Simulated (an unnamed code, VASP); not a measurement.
# MoS2 in two plane-wave programs

Aim: how closely do two programs agree when they are given the same cell, functional and k mesh?

Main program and level: unnamed code; plane waves, with VASP 6.6.1 beside it; band structure at LDA.

The database entry behind the starting cell differs from later determinations by our own check (about 0.3 % long), so it need not match the best structure at ambient conditions.

### Step 1. The structure

Symmetry: P6_3/mmc, No. 194, hexagonal system. Conventional cell: a = 3.169 Å, b = 3.169 Å, c = 12.324 Å, α = 90.00°, β = 90.00°, γ = 120.00°. Nearest to Mo lie 6 S at 2.39 Å. Nearest to S lie 3 Mo at 2.39 Å. Farther neighbours and most contacts between anions are not listed.

Structure file:

```xyz
6
Lattice="3.1690 0.0000 0.0000 -1.5845 2.7444 0.0000 0.0000 0.0000 12.3240" Properties=species:S:1:pos:R:3 pbc="T T T"
Mo    0.0000    1.8296    3.0810
Mo    1.5845    0.9148    9.2430
S     0.0000    1.8296    7.6998
S     1.5845    0.9148    1.5378
S     0.0000    1.8296   10.7862
S     1.5845    0.9148    4.6242
```

### Step 2. VASP: band structure, LDA

Levels along a path test the potential and the projectors away from the mesh points.

Lines of VASP's logs that name or quote its potential files are left out.

Input file INCAR:

```
SYSTEM = MoS2
PREC = Accurate
ENCUT = 370
EDIFF = 1E-08
NELM = 100
ISMEAR = 0
SIGMA = 0.01
LREAL = .FALSE.
ALGO = Normal
GGA = CA
NBANDS = 32
LASPH = .TRUE.
LORBIT = 11
LWAVE = .TRUE.
LCHARG = .FALSE.
KPAR = 8
```

Input file POSCAR:

```
MoS2
1.0
    3.1690000000      0.0000000000      0.0000000000
   -1.5845000000      2.7444345046      0.0000000000
    0.0000000000      0.0000000000     12.3240000000
Mo S
2 4
Direct
    0.3333333333      0.6666666667      0.2500000000
    0.6666666667      0.3333333333      0.7500000000
    0.3333333333      0.6666666667      0.6247813319
    0.6666666667      0.3333333333      0.1247813319
    0.3333333333      0.6666666667      0.8752186681
    0.6666666667      0.3333333333      0.3752186681
```

Input file KPOINTS:

```
Automatic mesh
0
Gamma
6 6 2
0 0 0
```

Input file KPOINTS_OPT:

```
Line mode
12
Line-mode
Reciprocal
  0.00000000   0.00000000   0.00000000 GAMMA
  0.50000000   0.00000000   0.00000000 M

  0.50000000   0.00000000   0.00000000 M
  0.33333333   0.33333333   0.00000000 K

  0.33333333   0.33333333   0.00000000 K
  0.00000000   0.00000000   0.00000000 GAMMA

  0.00000000   0.00000000   0.00000000 GAMMA
  0.00000000   0.00000000   0.50000000 A

  0.00000000   0.00000000   0.50000000 A
  0.50000000   0.00000000   0.50000000 L

  0.50000000   0.00000000   0.50000000 L
  0.33333333   0.33333333   0.50000000 H

  0.33333333   0.33333333   0.50000000 H
  0.00000000   0.00000000   0.50000000 A

  0.50000000   0.00000000   0.50000000 L
  0.50000000   0.00000000   0.00000000 M

  0.33333333   0.33333333   0.00000000 K
  0.33333333   0.33333333   0.50000000 H
```

PAW data sets: Mo_sv_GW and S_GW (LDA family, release 64).

The run is started by

```sh
mpirun -np 8 vasp_std
```

Numbers of over 12 decimals in the logs are rounded to 6 here.

Output:

```text
[banner, memory and clock lines left out]
running    8 mpi-ranks, on    1 nodes
 distrk:  each k-point on    1 cores,    8 groups
 distr:  one band on    1 cores,    1 groups

 POSCAR found type information on POSCAR MoS
 POSCAR found :  2 types and       6 ions
|                                                                             |
|           W    W    AA    RRRRR   N    N  II  N    N   GGGG   !!!           |
|           W    W   A  A   R    R  NN   N  II  NN   N  G    G  !!!           |
|           W    W  A    A  R    R  N N  N  II  N N  N  G       !!!           |
|           W WW W  AAAAAA  RRRRR   N  N N  II  N  N N  G  GGG   !            |
|           WW  WW  A    A  R   R   N   NN  II  N   NN  G    G                |
|           W    W  A    A  R    R  N    N  II  N    N   GGGG   !!!           |
|                                                                             |
|     For optimal performance we recommend to set                             |
|       NCORE = 2 up to number-of-cores-per-socket                            |
|     NCORE specifies how many cores store one orbital (NPAR=cpu/NCORE).      |
|     This setting can greatly improve the performance of VASP for DFT.       |
|     The default, NCORE=1 might be grossly inefficient on modern             |
|     multi-core architectures or massively parallel machines. Do your        |
|     Unfortunately you need to use the default for GW and RPA                |
|     calculations (for HF NCORE is supported but not extensively tested      |
|     yet).                                                                   |
|                                                                             |

 LDA part: xc-table for (Slater(with rela. corr.)+CA(PZ))
 , standard interpolation
 POSCAR, INCAR and KPOINTS ok, starting setup
 FFT: planning ... GRIDC
 FFT: planning ... GRID_SOFT
 FFT: planning ... GRID
 WAVECAR not read
 entering main loop
       N       E                     dE             d eps       ncg     rms          rms(c)
DAV:   1     0.358140897079E+03    0.35814E+03   -0.24543E+04  1040   0.122E+03
DAV:   2    -0.264091736592E+02   -0.38455E+03   -0.37671E+03  1360   0.507E+02
DAV:   3    -0.559032324926E+02   -0.29494E+02   -0.29301E+02  1296   0.124E+02
DAV:   4    -0.573627860818E+02   -0.14596E+01   -0.14549E+01  1488   0.307E+01
DAV:   5    -0.574179340968E+02   -0.55148E-01   -0.55056E-01  1472   0.519E+00    0.147E+01
DAV:   6    -0.519186622123E+02    0.54993E+01   -0.48707E+01  1544   0.468E+01    0.700E+00
DAV:   7    -0.505863892640E+02    0.13323E+01   -0.10080E+01  1608   0.226E+01    0.394E+00
DAV:   8    -0.504956274019E+02    0.90762E-01   -0.62430E-01  1240   0.484E+00    0.101E+00
DAV:   9    -0.504983825224E+02   -0.27551E-02   -0.82282E-02  1536   0.160E+00    0.442E-01
DAV:  10    -0.504962977973E+02    0.20847E-02   -0.15627E-02  1576   0.110E+00    0.167E-01
DAV:  11    -0.504961468313E+02    0.15097E-03   -0.27678E-03  1488   0.448E-01    0.639E-02
DAV:  12    -0.504960460088E+02    0.10082E-03   -0.42024E-04  1488   0.140E-01    0.131E-02
DAV:  13    -0.504960485196E+02   -0.25108E-05   -0.54031E-05  1480   0.366E-02    0.722E-03
DAV:  14    -0.504960479327E+02    0.58687E-06   -0.34139E-06  1480   0.143E-02    0.250E-03
DAV:  15    -0.504960479032E+02    0.29511E-07   -0.30611E-07  1112   0.351E-03    0.124E-03
DAV:  16    -0.504960479026E+02    0.54479E-09   -0.73535E-08  1200   0.159E-03
   1 F= -.50496048E+02 E0= -.50496048E+02  d E =-.415014E-70
 Start KPOINTS_OPT (optional k-point list driver)
k-point batch [1-14\108]
       N       E                     dE             ncg
DAV:   1    -0.784009702930E+03   -0.13158E+05     1024
DAV:   2    -0.643810092375E+04   -0.56541E+04     1280
DAV:   3    -0.692613942983E+04   -0.48804E+03     1312
DAV:   4    -0.695275887908E+04   -0.26619E+02     1496
DAV:   5    -0.695416608156E+04   -0.14072E+01     1480
DAV:   6    -0.695425945841E+04   -0.93377E-01     1520
DAV:   7    -0.695426823964E+04   -0.87812E-02     1504
DAV:   8    -0.695426934967E+04   -0.11100E-02     1544
DAV:   9    -0.695426955026E+04   -0.20058E-03     1496
DAV:  10    -0.695426958549E+04   -0.35231E-04     1352
DAV:  11    -0.695426959055E+04   -0.50584E-05     1008
DAV:  12    -0.695426959135E+04   -0.80748E-06      824
DAV:  13    -0.695426959150E+04   -0.14575E-06      776
DAV:  14    -0.695426959152E+04   -0.24778E-07      784
DAV:  15    -0.695426959153E+04   -0.79353E-08      776
[...]
k-point batch [99-108\108]
       N       E                     dE             ncg
DAV:   1     0.580931558033E+04   -0.19747E+05      728
DAV:   2     0.217861571986E+04   -0.36307E+04      952
DAV:   3     0.189521855389E+04   -0.28340E+03      904
DAV:   4     0.187881990457E+04   -0.16399E+02     1072
DAV:   5     0.187808653825E+04   -0.73337E+00     1032
DAV:   6     0.187804955883E+04   -0.36979E-01     1024
DAV:   7     0.187804627346E+04   -0.32854E-02     1056
DAV:   8     0.187804598233E+04   -0.29114E-03     1064
DAV:   9     0.187804595506E+04   -0.27265E-04     1032
DAV:  10     0.187804595203E+04   -0.30306E-05      832
DAV:  11     0.187804595166E+04   -0.37284E-06      680
DAV:  12     0.187804595163E+04   -0.26661E-07      624
DAV:  13     0.187804595163E+04   -0.37589E-08      568
 writing wavefunctions
```

OUTCAR, selected parts (step 2):

```text
ion  position               nearest neighbor table
   1  0.333  0.667  0.250-   4 2.39   6 2.39   4 2.39   6 2.39   4 2.39   6 2.39
   2  0.667  0.333  0.750-   3 2.39   5 2.39   3 2.39   5 2.39   3 2.39   5 2.39
   3  0.333  0.667  0.625-   2 2.39   2 2.39   2 2.39
   4  0.667  0.333  0.125-   1 2.39   1 2.39   1 2.39
   5  0.333  0.667  0.875-   2 2.39   2 2.39   2 2.39
   6  0.667  0.333  0.375-   1 2.39   1 2.39   1 2.39

  LATTYP: Found a hexagonal cell.
 ALAT       =     3.1690000000
 C/A-ratio  =     3.8889239508

 Subroutine GETGRP returns: Found 24 space group operations
 (whereof 12 operations were pure point group operations)

The static configuration has the point symmetry D_3d.
 The point group associated with its full space group is D_6h.

 Found     14 irreducible k-points:

   k-points           NKPTS =     14   k-points in BZ     NKDIM =     14   number of bands    NBANDS=     32

   dimension x,y,z NGX =    20 NGY =   20 NGZ =   80
   dimension x,y,z NGXF=    40 NGYF=   40 NGZF=  160

   ENCUT  =  370.0 eV  27.19 Ry    5.21 a.u.   4.97  4.97 19.33*2*pi/ulx,y,z

   NELECT =      52.0000    total number of electrons

 k-points in reciprocal lattice and weights: Automatic mesh
   0.00000000  0.00000000  0.00000000       0.014
   0.16666667 -0.00000000  0.00000000       0.083
   0.33333333 -0.00000000  0.00000000       0.083
   0.50000000 -0.00000000  0.00000000       0.042
   0.16666667  0.16666667  0.00000000       0.083
   0.33333333  0.16666667  0.00000000       0.167
   0.33333333  0.33333333  0.00000000       0.028
   0.00000000  0.00000000  0.50000000       0.014
   0.16666667 -0.00000000  0.50000000       0.083
[...]
0.33333333  0.16666667  0.50000000       0.167
   0.33333333  0.33333333  0.50000000       0.028

 average (electrostatic) potential at core
       1 -98.6560       2 -98.6560       3 -87.9574       4 -87.9574       5 -87.9574
       6 -87.9574

 E-fermi :   7.4408

 k-point     1 :       0.0000    0.0000    0.0000
  band No.  band energies     occupation
    ...
     22       5.0093      2.00000
     23       5.0093      2.00000
     24       6.1000      2.00000
     25       6.1228      2.00000
     26       7.3172      2.00000
     27       9.3446      0.00000
     28       9.3536      0.00000
     29       9.3650      0.00000
     30       9.3710      0.00000
     31       9.5957      0.00000
    ...

 k-point     2 :       0.1667   -0.0000    0.0000
  band No.  band energies     occupation
    ...
     22       4.4578      2.00000
     23       5.1818      2.00000
     24       6.0754      2.00000
     25       6.1487      2.00000
     26       6.5146      2.00000
     27       8.7598      0.00000
     28       9.0827      0.00000
     29       9.1516      0.00000
     30       9.3639      0.00000
     31       9.3677      0.00000
    ...

 k-point     3 :       0.3333   -0.0000    0.0000
  band No.  band energies     occupation
    ...
     22       5.0943      2.00000
     23       5.1993      2.00000
     24       5.2744      2.00000
     25       5.4201      2.00000
     26       5.6777      2.00000
     27       8.6375      0.00000
     28       8.7327      0.00000
     29       8.8853      0.00000
     30       9.3738      0.00000
     31       9.6863      0.00000
    ...

  Total       -2.9372607     -2.9372607     -0.9179093     -0.0000000      0.0000000      0.0000000
  in kB      -43.9062428    -43.9062428    -13.7209306     -0.0000000      0.0000000      0.0000000
  external PRESSURE =     -33.8444721 kB  Pullay stress =       0.0000000 kB

  energy-cutoff  :      370.00
  volume of cell :      107.18
      direct lattice vectors                 reciprocal lattice vectors
     3.169000000  0.000000000  0.000000000     0.315556958  0.182186895  0.000000000
    -1.584500000  2.744434505  0.000000000     0.000000000  0.364373789  0.000000000
     0.000000000  0.000000000 12.324000000     0.000000000  0.000000000  0.081142486

 POSITION                                       TOTAL-FORCE (eV/Angst)
 -----------------------------------------------------------------------------------
     -0.00000      1.82962      3.08100         0.000000     -0.000000      0.000000
      1.58450      0.91481      9.24300        -0.000000      0.000000      0.000000
     -0.00000      1.82962      7.69981        -0.000000      0.000000      0.008298
      1.58450      0.91481      1.53781         0.000000      0.000000      0.008298
     -0.00000      1.82962     10.78619        -0.000000      0.000000     -0.008298
      1.58450      0.91481      4.62419         0.000000      0.000000     -0.008298
 -----------------------------------------------------------------------------------
    total drift:                               -0.000000      0.000000     -0.000000

  FREE ENERGIE OF THE ION-ELECTRON SYSTEM (eV)
  ---------------------------------------------------
  free  energy   TOTEN  =       -50.4960479026 eV

  energy  without entropy=      -50.4960479026  energy(sigma->0) =      -50.49604790

 total charge
# of ion       s       p       d       f       tot
--------------------------------------------------
    1        2.105   6.051   3.069   0.030  11.256
    2        2.105   6.051   3.069   0.030  11.256
    3        1.350   2.295   0.074   0.000   3.719
    4        1.350   2.295   0.074   0.000   3.719
    5        1.350   2.295   0.074   0.000   3.719
    6        1.350   2.295   0.074   0.000   3.719
--------------------------------------------------
tot          9.613  21.283   6.431   0.061  37.387

[... 3 further parts left out ...]
```

This run has no spin polarisation, so a moment on Mo, if there is one, isn't seen.

(Part 1 of 2 ends here.)

[Lines on the potential files, build, host, timing and source positions are cut from VASP's logs without a mark.]

[Logs are printed without paths, hosts, clocks, repeated set-up lines and the standing remarks that a program may print on its own settings, such as how far it seeks lower states.]

[Hosts, paths, dates, database ids (printed as entryN), source tags and the programs' standing remarks are cut or masked in the printed files.]
